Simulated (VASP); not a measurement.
A run of VASP 6.6.1:

INCAR

```
SYSTEM = InNi3N
  PREC = Accurate
  ENCUT = 520
  EDIFF = 1E-7
  ISMEAR = -1
  SIGMA = 0.05
  LREAL = .FALSE.
  LASPH = .TRUE.
  NELM = 150
  ALGO = Normal
  ISIF = 2
  LWAVE = .FALSE.
  LCHARG = .FALSE.
  ISPIN = 2
  MAGMOM = 0 1 1 1 0
  LORBIT = 11
  LMAXMIX = 4
  GGA = PE
  NBANDS = 36
```

The input KPOINTS:

```
Automatic mesh
0
G
  7 7 7
  0 0 0
```

The input POSCAR:

```
InNi3N
1.0
    3.8398557100      0.0000000000      0.0000000000
    0.0000000000      3.8398557100      0.0000000000
    0.0000000000      0.0000000000      3.8398557100
In Ni N
1 3 1
Direct
    0.0000000000      0.0000000000      0.0000000000
    0.0000000000      0.5000000000      0.5000000000
    0.5000000000      0.0000000000      0.5000000000
    0.5000000000      0.5000000000      0.0000000000
    0.5000000000      0.5000000000      0.5000000000
```

Potentials or basis: VASP PAW PBE potentials, release 64 (In_d, Ni, N).

Command:

```bash
$ cat potpaw_PBE.64/In_d/POTCAR potpaw_PBE.64/Ni/POTCAR potpaw_PBE.64/N/POTCAR > POTCAR
$ mpirun -np 1 vasp_std > vasp.out
```

Hardware: 1 thread of Intel(R) Xeon(R) Platinum 8488C (Sapphire Rapids) (shared host).

Q: How long does it take, and how much memory?

A: Run time: 110 s on 1 thread of Intel(R) Xeon(R) Platinum 8488C (Sapphire Rapids), on a shared host, peak memory 0.22 GiB. Counts: scf iterations 17, k points 20.
